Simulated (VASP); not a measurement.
# SiNi3: energy above the lowest point against volume scale, fitted and tested on a withheld row

System: SiNi3, 1 Si and 3 Ni in the cell, space group Pm-3m. From the study “A VASP study of SiNi3 (LDA): structure first, properties next”.

Method: LDA, zero-moment start; plane waves and PAW (Si, Ni) (VASP 6.6.1). Settings shared by all rows: PAW datasets (Si, Ni), PAW release LDA 64, 8×8×8 k-mesh, ENCUT 400 eV, ISMEAR 1, SIGMA 0.2 eV. At LDA the magnetic starts gave no state below the non-magnetic one; other levels were not tested for magnetism. No search among competing phases was made, and a listed structure need not be the one stable at ambient conditions. All values are for a static lattice at zero temperature.

Results; the value marked ? is withheld:

```
volume scale  energy above the lowest point (meV/atom)
        0.94                                         ?
        0.96                                     15.60
        0.98                                      4.14
           1                                      0.00
        1.02                                      2.45
        1.04                                     10.76
        1.06                                     24.25
```

**Question.** What energy above the lowest point should the row at volume scale = 0.94 hold? Fit a suitable law to the other rows.

**Law.** Energy against volume follows the Birch–Murnaghan form, which is a polynomial in the Eulerian strain: third order, a cubic in t = (V/1)^(−2/3) − 1. In symbols, E = c0 + c1 t + c2 t² + c3 t³, with energy above the lowest point in meV/atom.

**Fit.** Least squares on 6 rows gives c0 = 0.01106, c1 = 53.2547, c2 = 18363.8 and c3 = 6983.65.

```
volume scale          t  computed     fit  computed − fit
        0.96   0.027588     15.60  15.604          -0.004
        0.98    0.01356      4.14   4.127           0.013
           1          0      0.00   0.011          -0.011
        1.02  -0.013115      2.45   2.455          -0.005
        1.04  -0.025808     10.76  10.748           0.012
        1.06  -0.038101     24.25  24.254          -0.004
```

The slope vanishes at t = -0.001451, so the minimum lies at V = 1 × (1 + t)^(−3/2) = 1.002.

**Prediction.** At volume scale = 0.94, t = 0.042113, so the law predicts 35.343 meV/atom. The computed value is 35.22 meV/atom, 0.123 below the prediction. The row lies beyond the fitted rows, so this is an extrapolation. The miss is 14 times the rms residual of the fit, 0.009.

Wall times in the study that this comes from, which may hold more runs than are used here (VASP, SCF, LDA, spin-polarised, SiNi3, 4 atoms, k-mesh 8×8×8, cutoff 400 eV): 7 runs, 8.4 to 11 s each, on 8 MPI ranks of AMD EPYC 7R43 (Zen 3), shared host.

[Lines on the potential files, build, host, timing and source positions are cut from VASP's logs without a mark.]

[Logs are printed without paths, hosts, clocks, repeated set-up lines and the standing remarks that a program may print on its own settings, such as how far it seeks lower states.]

[Hosts, paths, dates, database ids (printed as entryN), source tags and the programs' standing remarks are cut or masked in the printed files.]

[A measured line is paired with the nearest computed mode of its activity, which favours agreement.]

[In band tables of VASP the shares of atoms and orbitals are scaled to a sum of 1 inside the atoms' spheres.]
